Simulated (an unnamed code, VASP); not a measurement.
# SnS in two plane-wave programs

Aim: how closely do two programs agree when they are given the same cell, functional and k mesh? The two relaxations start from unlike cells of this crystal (the structure described is the unnamed code's start), so only their ends are compared.

Method: plane waves, with VASP 6.6.1 beside it; PBEsol, in the unnamed code.

**1. Starting point**

The structure is orthorhombic, space group C222_1 (No. 20). The conventional cell has a = 6.419 Å, b = 6.419 Å, c = 6.419 Å, α = 90.00°, β = 90.00°, γ = 90.00°. Nearest to Sn lie 4 S at 2.56 to 3.05 Å. Nearest to S lie 4 Sn at 2.56 to 3.05 Å. Farther neighbours and most contacts between anions are not listed.

Structure file:

```xyz
4
Lattice="0.0000 -3.2093 -3.2093 0.0000 3.2093 -3.2093 6.4186 0.0000 0.0000" Properties=species:S:1:pos:R:3 pbc="T T T"
Sn    3.2093    0.0000   -3.1871
Sn    0.0000    0.0000   -0.0222
S     1.6047   -1.1547   -4.8140
S     4.8140    1.1547   -4.8140
```

**2. VASP: relaxation of cell and atoms, PBEsol**

The relaxed volume is the usual yardstick between codes: in a stiff, nearly cubic crystal its relative difference is about their pressure difference at one cell divided by the bulk modulus.

Lines of VASP's logs that name or quote its potential files are left out.

File INCAR:

```
SYSTEM = SnS
PREC = Accurate
ENCUT = 500
EDIFF = 1E-07
NELM = 120
ISMEAR = 1
SIGMA = 0.2
LREAL = .FALSE.
ALGO = Normal
GGA = PS
NBANDS = 26
LORBIT = 11
LWAVE = .FALSE.
LCHARG = .FALSE.
ISIF = 3
IBRION = 2
NSW = 80
EDIFFG = -0.005
LASPH = .TRUE.
GGA_COMPAT = .FALSE.
NELMIN = 4
KPAR = 2
```

File POSCAR:

```
SnS
1.0
    0.0000000000     -3.3607604689     -1.9425229826
    0.0000000000      3.3607604689     -1.9425229826
    7.2902908962      0.0000000000      0.0000000000
Sn S
2 2
Direct
    0.2504082112      0.2504082112      0.5000000000
    0.2495917888      0.2495917888      0.0000000000
    0.9166594298      0.5833405702      0.2500000000
    0.5833405702      0.9166594298      0.7500000000
```

File KPOINTS:

```
Automatic mesh
0
Gamma
10 10 8
0 0 0
```

Potentials, in the order of the species: Sn_d and S (PBE family, release 64).

Launch:

```bash
mpirun -np 2 vasp_std
```

Numbers of over 12 decimals in the logs are rounded to 6 here.

Log:

```text
[banner, memory and clock lines left out]
running    2 mpi-ranks, on    1 nodes
 distrk:  each k-point on    1 cores,    2 groups
 distr:  one band on    1 cores,    1 groups

 POSCAR found type information on POSCAR SnS
 POSCAR found :  2 types and       4 ions
|                                                                             |
|               ----> ADVICE to this user running VASP <----                  |
|                                                                             |
|     You enforced a specific xc type in the INCAR file but a different       |
|     [... a line on the potential file left out ...]
|     I HOPE YOU KNOW WHAT YOU ARE DOING!                                     |
|                                                                             |

 LDA part: xc-table for (Slater+PW92), standard interpolation
 POSCAR, INCAR and KPOINTS ok, starting setup
 FFT: planning ... GRIDC
 FFT: planning ... GRID_SOFT
 FFT: planning ... GRID
 WAVECAR not read
 entering main loop
       N       E                     dE             d eps       ncg     rms          rms(c)
DAV:   1     0.357351199005E+03    0.35735E+03   -0.19262E+04  8144   0.202E+03
DAV:   2     0.311023191890E+02   -0.32625E+03   -0.31986E+03  8188   0.489E+02
DAV:   3    -0.169014941042E+02   -0.48004E+02   -0.46994E+02 10116   0.164E+02
DAV:   4    -0.192141893744E+02   -0.23127E+01   -0.22975E+01  9386   0.366E+01
DAV:   5    -0.192814858844E+02   -0.67297E-01   -0.67153E-01 10910   0.668E+00    0.872E+00
DAV:   6    -0.187190127952E+02    0.56247E+00   -0.14960E+00 10858   0.724E+00    0.562E+00
DAV:   7    -0.187199335704E+02   -0.92078E-03   -0.26251E-01  9894   0.222E+00    0.198E+00
DAV:   8    -0.187163923117E+02    0.35413E-02   -0.31223E-02 10444   0.122E+00    0.236E-01
DAV:   9    -0.187161803474E+02    0.21196E-03   -0.36161E-03 10278   0.361E-01    0.738E-02
DAV:  10    -0.187162239916E+02   -0.43644E-04   -0.32057E-04  9838   0.123E-01    0.385E-02
DAV:  11    -0.187162431333E+02   -0.19142E-04   -0.70101E-05 11076   0.568E-02    0.133E-02
DAV:  12    -0.187162407649E+02    0.23684E-05   -0.14270E-05 10994   0.224E-02    0.434E-03
DAV:  13    -0.187162408026E+02   -0.37676E-07   -0.13577E-06  7532   0.591E-03    0.332E-03
DAV:  14    -0.187162406403E+02    0.16227E-06   -0.12362E-07  4774   0.250E-03    0.117E-03
DAV:  15    -0.187162405813E+02    0.59090E-07   -0.62664E-08  4380   0.153E-03
   1 F= -.18716241E+02 E0= -.18716395E+02  d E =-.187162E+02
 curvature:   0.00 expect dE= 0.000E+00 dE for cont linesearch  0.000E+00
 trial: gam= 0.00000 g(F)=  0.148E-05 g(S)=  0.215E-04 ort = 0.000E+00 (trialstep = 0.100E+01)
 search vector abs. value=  0.230E-04
 bond charge predicted
       N       E                     dE             d eps       ncg     rms          rms(c)
DAV:   1    -0.187164421155E+02   -0.20148E-03   -0.48755E-03  9730   0.836E-01    0.837E-02
DAV:   2    -0.187162903802E+02    0.15174E-03   -0.36041E-04  9808   0.234E-01    0.359E-02
DAV:   3    -0.187162528458E+02    0.37534E-04   -0.11525E-04 10244   0.132E-01    0.950E-03
DAV:   4    -0.187162525508E+02    0.29500E-06   -0.89400E-06 10546   0.226E-02    0.383E-03
DAV:   5    -0.187162527886E+02   -0.23788E-06   -0.51117E-07  7948   0.727E-03    0.160E-03
DAV:   6    -0.187162530493E+02   -0.26068E-06   -0.21331E-07  5524   0.470E-03    0.498E-04
DAV:   7    -0.187162530939E+02   -0.44573E-07   -0.28759E-08  4238   0.191E-03
   2 F= -.18716253E+02 E0= -.18716407E+02  d E =-.125126E-04
 trial-energy change:   -0.000013  1 .order   -0.000012   -0.000023   -0.000001
 step:   1.0371(harm=  1.0430)  dis= 0.00018  next Energy=   -18.716253 (dE=-0.125E-04)
 reached required accuracy - stopping structural energy minimisation
```

Parts of OUTCAR (step 2):

```text
ion  position               nearest neighbor table
   1  0.250  0.250  0.500-   3 2.89   4 2.89   3 2.89   4 2.89   3 2.89   4 2.89   2 3.65   2 3.65

  LATTYP: Found a base centered orthorhombic cell.
 ALAT       =     3.8850459652
 B/A-ratio  =     1.7301007499
 C/A-ratio  =     1.8765005515

 Subroutine GETGRP returns: Found  4 space group operations
 (whereof  2 operations were pure point group operations)

The static configuration has the point symmetry C_2 .
 The point group associated with its full space group is D_2 .

 Found    155 irreducible k-points:

   k-points           NKPTS =    155   k-points in BZ     NKDIM =    155   number of bands    NBANDS=     26

   dimension x,y,z NGX =    28 NGY =   28 NGZ =   54
   dimension x,y,z NGXF=    56 NGYF=   56 NGZF=  108

   ENCUT  =  500.0 eV  36.75 Ry    6.06 a.u.   7.08  7.08 13.29*2*pi/ulx,y,z

   NELECT =      40.0000    total number of electrons

 k-points in reciprocal lattice and weights: Automatic mesh
   0.00000000  0.00000000  0.00000000       0.001
   0.10000000 -0.00000000  0.00000000       0.005
   0.20000000 -0.00000000  0.00000000       0.005
   0.30000000  0.00000000  0.00000000       0.005
   0.40000000  0.00000000  0.00000000       0.005
   0.50000000 -0.00000000  0.00000000       0.003
   0.10000000  0.10000000  0.00000000       0.003
   0.20000000  0.10000000  0.00000000       0.005
   0.30000000  0.10000000  0.00000000       0.005
[...]
-0.40000000  0.40000000  0.50000000       0.003
   0.50000000  0.50000000  0.50000000       0.001

 average (electrostatic) potential at core
       1-100.2394       2-100.2394       3 -85.0550       4 -85.0550

 E-fermi :   7.0023

 k-point     1 :       0.0000    0.0000    0.0000
  band No.  band energies     occupation
    ...
     15       3.3532      2.00000
     16       4.5219      2.00000
     17       4.5251      2.00000
     18       4.8166      2.00000
     19       4.8195      2.00000
     20       7.1174      0.18250
     21       8.2264     -0.00000
     22      10.0171     -0.00000
     23      10.0227     -0.00000
     24      10.3712     -0.00000
    ...

 k-point     2 :       0.1000   -0.0000    0.0000
  band No.  band energies     occupation
    ...
     15       3.4124      2.00000
     16       4.0834      2.00000
     17       4.3132      2.00000
     18       4.7848      2.00000
     19       4.8413      2.00000
     20       7.4872     -0.00323
     21       7.7244     -0.00000
     22       9.5703     -0.00000
     23      10.0536     -0.00000
     24      10.2674     -0.00000
    ...

 k-point     3 :       0.2000   -0.0000    0.0000
  band No.  band energies     occupation
    ...
     16       3.5311      2.00000
     17       3.9233      2.00000
     18       4.7812      2.00000
     19       5.1838      2.00000
     20       6.0937      2.00000
     21       8.0405     -0.00000
     22       9.4201     -0.00000
     23       9.4771     -0.00000
     24       9.9445     -0.00000
     25      10.8692     -0.00000
    ...

  Total        0.0140505      0.0105252     -0.0085111      0.0000000      0.0000000      0.0000000
  in kB        0.2366660      0.1772853     -0.1433604      0.0000000      0.0000000      0.0000000
  external PRESSURE =       0.0901970 kB  Pullay stress =       0.0000000 kB

  energy-cutoff  :      500.00
  volume of cell :       95.12
      direct lattice vectors                 reciprocal lattice vectors
     0.000000000 -3.360654737 -1.941648244     0.000000000 -0.148780532 -0.257513173
     0.000000000  3.360654737 -1.941648244     0.000000000  0.148780532 -0.257513173
     7.288576990  0.000000000  0.000000000     0.137200993  0.000000000  0.000000000

 POSITION                                       TOTAL-FORCE (eV/Angst)
 -----------------------------------------------------------------------------------
      3.64429      0.00000     -0.97234         0.000000      0.000000      0.001310
      0.00000      0.00000     -0.96931         0.000000      0.000000     -0.001310
      1.82214     -1.12000     -2.91247         0.000000      0.001603     -0.000000
      5.46643      1.12000     -2.91247         0.000000     -0.001603     -0.000000
 -----------------------------------------------------------------------------------
    total drift:                               -0.000000     -0.000000     -0.000000

  FREE ENERGIE OF THE ION-ELECTRON SYSTEM (eV)
  ---------------------------------------------------
  free  energy   TOTEN  =       -18.7162530939 eV

  energy  without entropy=      -18.7167152607  energy(sigma->0) =      -18.71640715

 reached required accuracy - stopping structural energy minimisation

 total charge
# of ion       s       p       d       tot
------------------------------------------
    1        1.391   0.664  10.004  12.059
    2        1.391   0.664  10.004  12.059
    3        1.364   2.276   0.000   3.640
    4        1.364   2.276   0.000   3.640
--------------------------------------------------
tot          5.510   5.880  20.008  31.398

[... 3 further parts left out ...]
```

The run keeps the 4 symmetry operations of its start, so it cannot find a distortion of lower symmetry.

**3. The unnamed code: relaxation of cell and atoms, PBEsol**

The unnamed code runs on its PAW soft_1 files.

Its own start cell and the same functional, mesh and smearing now go to the unnamed code, which takes its cutoff from its data sets.

File input.yaml:

```yaml
crystal:
  lattice:
    - [0.0, -3.2093021643, -3.2093021643]
    - [0.0, 3.2093021643, -3.2093021643]
    - [6.4186043287, 0.0, 0.0]
  atoms:
    - { symbol: Sn, position: [0.4965366064, 0.4965366064, 0.5] }
    - { symbol: Sn, position: [0.0034633936, 0.0034633936, 0.0] }
    - { symbol: S, position: [0.9298913008, 0.5701086992, 0.25] }
    - { symbol: S, position: [0.5701086992, -0.0701086992, 0.75] }
kpoints:
  mp_grid: { grid: [10, 10, 8] }
hamiltonian:
  xc: pbesol
  pseudopotentials: { kind: paw, paw: { folder: soft_1 }, xc_functional: pbe }
scf:
  occupations: { method: methfessel_paxton, width: 0.2 }
output:
  forces: true
  stress: true
  eigenvalues: true
relax:
  adjacent_minimum: "off"
  f_tol: 0.002
  max_steps: 120
  cell: { stress_tol: 0.03 }
```

Launch:

```bash
dft run input.yaml --threads 4 --pin off --max-ram 10240MiB --backend cpu --events-out ev --progress --plain --runs-dir out
```

Log:

```text
Engine: dft, x86_64-unknown-linux-gnu
Pseudopotentials: kind: paw
Pseudopotential: Sn, paw, valence charge 14, recommended cutoff 420 eV (normal), soft_1/Sn.paw
Pseudopotential: S, paw, valence charge 6, recommended cutoff 420 eV (normal), soft_1/S.paw
Functional definition: PBEsol
  exchange = pbesol_x
  correlation = pbesol_c
Crystal: 4 atoms, lattice volume = 132.218 Å³
Basis set: ecut = 420 eV, 2589 PW (Γ), exchange–correlation on 64×64×90 points (8 copies of the dense FFT grid, shifted against one another)
Bands: 24, of which v1, the nominal top of the filled ones, is band 20 counted from 1 (19 counted from 0)
Symmetry: 4 space group operations
Space group: C2221 (ITA 20), of the structure as read, at distance tolerance 5.1e-5 Å
k-points: 155 of 800 (time reversal used)
Non-local potential: Sn, projectors of the file, l = 0: 2, l = 1: 2, l = 2: 2, l = 3: 1
Non-local potential: S, projectors of the file, l = 0: 2, l = 1: 2, l = 2: 1
PAW form: soft (Blöchl's): semilocal exchange-correlation on the pseudo side does not see the compensation charge
PAW frozen core: Sn, regenerated for the run's functional, and the local potential with it (the file was generated under x = pbe(κ = 0.804, μ = 0.219515), c = pbe(β = 0.066725))
PAW frozen core: S, regenerated for the run's functional, and the local potential with it (the file was generated under x = pbe(κ = 0.804, μ = 0.219515), c = pbe(β = 0.066725))
PAW one-centre angular grid: Sn, 590 points (default); XC on 64 Gauss nodes
PAW one-centre angular grid: S, 110 points (default); XC on 64 Gauss nodes
Initial density: superposition of atomic densities (chi_scale 0.1, normalization cell, long waves kept (reshape's long-wave potential 0.00 eV rms))
Initial wavefunctions: pseudopotential atomic-orbital guess
Functional: x = pbesol(κ = 0.804, μ = 0.123457), c = pbesol(β = 0.046)
SCF iter   1: F=—  HF=-13670.277121 eV  |F-HF|=—  |Δ(HF+E_count)|=         —  Δρ=2.04e-2  dr2=9.47e-1  ethr=3.10e-3  ⟨swp⟩=6.0  Hψ=17979  notcnv=0
preconditioner: auto → Resta (q_TF=auto, 2.235 Å⁻¹)  ε∞=4.4  [insulator: Δε(μ)=0.558 eV  Ē_g=7.847 eV  σ=0.200 eV  W_gap=1.06  n_scr=28 (ndim 8)  ℏωp=14.4 eV  f_vac=0.019  D(μ)=-0.02/eV (n_scr^D=0)  ε∞_Penn≈4.4]
SCF iter   2: F=—  HF=-13670.063800 eV  |F-HF|=—  |Δ(HF+E_count)|=   2.13e-1  S|Δr|=    0.00e0  Δρ=1.06e-2  dr2=2.06e-1  ethr=2.37e-3  ⟨swp⟩=1.9  Hψ=5224  notcnv=0
SCF iter   3: F=—  HF=-13670.031270 eV  |F-HF|=—  |Δ(HF+E_count)|=   3.25e-2  S|Δr|=    0.00e0  Δρ=3.00e-3  dr2=2.10e-2  ethr=5.15e-4  ⟨swp⟩=2.0  Hψ=5236  notcnv=0
SCF iter   4: F=—  HF=-13670.033808 eV  |F-HF|=—  |Δ(HF+E_count)|=   2.54e-3  S|Δr|=    0.00e0  Δρ=6.83e-4  dr2=1.04e-3  ethr=5.26e-5  ⟨swp⟩=2.1  Hψ=5272  notcnv=0
SCF iter   5: F=—  HF=-13670.035173 eV  |F-HF|=—  |Δ(HF+E_count)|=   1.37e-3  S|Δr|=    0.00e0  Δρ=1.99e-4  dr2=9.01e-5  ethr=2.61e-6  ⟨swp⟩=2.0  Hψ=5009  notcnv=0
SCF iter   6: F=—  HF=-13670.035363 eV  |F-HF|=—  |Δ(HF+E_count)|=   1.90e-4  S|Δr|=    0.00e0  Δρ=4.25e-5  dr2=2.81e-6  ethr=2.25e-7  ⟨swp⟩=2.5  Hψ=6151  notcnv=0
SCF iter   7: F=—  HF=-13670.035373 eV  |F-HF|=—  |Δ(HF+E_count)|=   1.07e-5  S|Δr|=    0.00e0  Δρ=1.61e-5  dr2=3.47e-7  ethr=7.04e-9  ⟨swp⟩=2.0  Hψ=6862  notcnv=0
SCF iter   8: F=-13670.035374 eV  HF=-13670.035374 eV  |F-HF|=1.18e-8  |Δ(HF+E_count)|=   4.29e-7  S|Δr|=    0.00e0  Δρ=3.92e-6  dr2=2.41e-8  ethr=2.50e-10  ⟨swp⟩=8.9  Hψ=20093  notcnv=0
SCF 1 converged in 8 iterations: F = -13670.035374 eV  dr2 = 2.41e-8
  greatest PAW one-centre occupation: 0.992 electrons in one spin orbital (limit 2), on the Sn atom at site 1 (counted from 0), in its partial waves of l = 2
relax step   1: F+E_penalty+E_count = -13670.03537389 eV  Δ(F+E_penalty+E_count) = +0.000e0 eV  max|allowed force component| = 4.758e-1 eV/Å  Δτ_max = 0.0000 Å  P = +0.274 GPa  Ω = 132.218 Å³  (8 SCF iters, dr2 threshold 1.00e-7 eV, accepted)
[...]
relax step  19: F+E_penalty+E_count = -13670.95279729 eV  Δ(F+E_penalty+E_count) = -1.329e-3 eV  max|allowed force component| = 3.953e-5 eV/Å  Δτ_max = 0.0000 Å  P = +0.026 GPa  Ω = 95.146 Å³  stress off target by 7.14e-2 GPa  SCF on the basis re-selected at this cell (its energy is not comparable with the rows above)  (6 SCF iters)
[...]
relax step  20: F+E_penalty+E_count = -13670.95282579 eV  Δ(F+E_penalty+E_count) = -2.850e-5 eV  max|allowed force component| = 8.596e-5 eV/Å  Δτ_max = 0.0010 Å  P = +0.002 GPa  Ω = 95.135 Å³  energy of the carried Pulay correction = +1.220e-6 eV  (4 SCF iters, dr2 threshold 1.27e-8 eV, accepted)
[...]
relax step  21: F+E_penalty+E_count = -13670.95282451 eV  Δ(F+E_penalty+E_count) = +1.280e-6 eV  max|allowed force component| = 8.195e-5 eV/Å  Δτ_max = 0.0000 Å  P = +0.002 GPa  Ω = 95.135 Å³  stress off target by 7.63e-3 GPa  SCF on the basis re-selected at this cell (its energy is not comparable with the rows above)  (5 SCF iters)
basis re-selected at this cell: Δ(F+E_penalty+E_count) = +1.280e-6 eV, ΔP = -0.000 GPa vs the last step (what re-selecting the basis moved, of the pressure what is left beyond the Pulay correction that the steps carried, after the strain that the cell walked since its last selection, with what the two solves' SCF thresholds leave and, on support functions, any second-order correction that the steps lacked; it is no m [...]
SCF converged after 5 iterations
Stability not checked: this state was not tested for a lower state beside it, because cold or Methfessel-Paxton smearing, or corrected tetrahedra, fill the levels in a way that the test cannot read (fill_not_monotonic; see scf.lower_state_search)
Free energy (F): -13670.952825 eV
Harris-Foulkes:  -13670.952825 eV  (|F-HF|=0.00e0)
Internal energy: -13670.953298 eV  (E = F + TS)
E sigma→0 (E₀):  -13670.952943 eV
Entropy (-TS):   0.000474 eV (0.118 meV/atom)
Fermi energy:    9.138796 eV
Step filling:    the computed levels leave a gap of 0.0003 eV = 0.0 smearing widths at the electron count; against every level under it full and every level over it empty, smearing changes F+E_penalty+E_count by +0.275 meV and its σ→0 estimate by +0.157 meV
--- Per-component energies (eV) ---
  E_band       = -192.695738
  E_kinetic    = 542.245350
  E_local      = -2430.064913  (includes V_loc(G=0)·N_el)
  E_nonlocal   = 364.274489
  E_hartree    = 1158.557078
  E_xc         = -425.335740
  E_vxc        = -325.429093  (∫ρ·V_xc dr)
  E_paw        = -9772.827103  (= ΣΔE_a)
  E_vpaw       = -660.836340  (= ΣTr[D̂ρ^β])
  E_aug_tail   = 0.000579  (compensation charges beyond the density's cutoff)
  E_ewald      = -3108.496616
  E_core_change = 0.693578  (= ΣΔE_core)
  E_smearing   = 0.000474  (= −TS)
  E_closure    = 0.000000  (closes the sum)
  Σ components = -13670.952825   (vs F -13670.952825, Δ=0.00e0)
--- Forces (eV/Å), atoms counted from 1 ---
  atom   1  Sn     0.00000000     0.00000000     0.00001720
  atom   2  Sn    -0.00000000     0.00000000    -0.00001720
  atom   3  S      0.00000000    -0.00008195     0.00000000
  atom   4  S     -0.00000000     0.00008195    -0.00000000
  max |Σ_I F_I| component: 2.71e-20 eV/Å
--- Stress (GPa, compression-positive) ---
        0.007627      -0.000000       0.000000
       -0.000000       0.000076      -0.000000
        0.000000      -0.000000      -0.001518
  P = ⅓ Tr σ = 0.0021 GPa (0.021 kbar)
--- Band table (eV; the first three rows and the last of 155) ---
  k-point 0: bands = [... 16 lower, 6.6614, 6.9548, 6.9551, 9.2512, 10.3594, 12.1474, 12.1475, 12.5052]
  k-point 1: bands = [... 16 lower, 6.6732, 6.9445, 6.9448, 9.0822, 10.5067, 12.1380, 12.1381, 12.4573]
  k-point 2: bands = [... 16 lower, 6.7069, 6.9147, 6.9151, 8.6974, 10.8295, 12.1198, 12.1200, 12.3459]
  k-point 154: bands = [... 16 lower, 5.8743, 5.8743, 5.9385, 5.9385, 11.1088, 11.1088, 11.5816, 11.5816]
--- Relaxed structure (19 steps of the walk, 17 accepted, 2 SCFs on fresh bases) ---
  F+E_penalty+E_count = -13670.95282451 eV   max|allowed force component| = 8.195e-5 eV/Å   (the final SCF, on the basis selected at the relaxed cell)
  cell:  # Å, volume = 95.1350 Å³
    - [-3.7779618609615843e-17, -3.362266, -1.941350]
    - [-5.476201103920739e-17, 3.362266, -1.941350]
    - [7.287426, -1.6982392429856135e-17, 9.254162965026501e-17]
  atoms:
    - { symbol: Sn, position: [0.250005, 0.250005, 0.5] }
    - { symbol: Sn, position: [0.249995, 0.249995, 1.3685248143339715e-17] }
    - { symbol: S, position: [0.916651, 0.583349, 0.25] }
    - { symbol: S, position: [0.583349, -0.083349, 0.75] }
```

Wall time 74 s (4 threads of AMD EPYC 9B45 (Zen 5), shared host); peak memory 0.79 GiB.

Reading the cycles: dr2 is the Hartree energy of the density residual (eV), the measure of convergence; HF is the Harris–Foulkes estimate of the energy, which meets the free energy F at convergence.

**4. Differences**

Known differences besides the potentials themselves: the cutoff is 420 eV in the unnamed code and 500 eV in VASP; the unnamed code makes its cores anew for this functional, VASP keeps those of its PBE data sets; the unnamed code adds a Pulay correction to the stress that steers its cell, VASP none. Total energies have different zeros and are not compared.

Both answers:

```tsv
quantity	unnamed code	VASP	difference
volume (Å³)	95.13	95.12	+0.02 %
edge a after relaxation, in the typed setting (Å)	3.882	3.881	+0.03 %
edge c after relaxation, in the typed setting (Å)	7.287	7.289	-0.02 %
```

**5. Summary of results**

| Quantity | Value |
| --- | --- |
| difference in edge a after relaxation, in the typed setting (relaxation of cell and atoms, PBEsol) | 0.033 % |

What this shows: The difference in edge a after relaxation, in the typed setting is 0.033 % (relaxation of cell and atoms, PBEsol), within the 1.2 % picked in this series as the mark of a large difference, as far as the stopping tolerances let one tell. How closely two codes agree says nothing of how well the functional describes the real material.

[Lines on the potential files, build, host, timing and source positions are cut from VASP's logs without a mark.]

[Logs are printed without paths, hosts, clocks, repeated set-up lines and the standing remarks that a program may print on its own settings, such as how far it seeks lower states.]

[Hosts, paths, dates, database ids (printed as entryN), source tags and the programs' standing remarks are cut or masked in the printed files.]

[VASP runs that did not converge can be left out without a line of their own.]
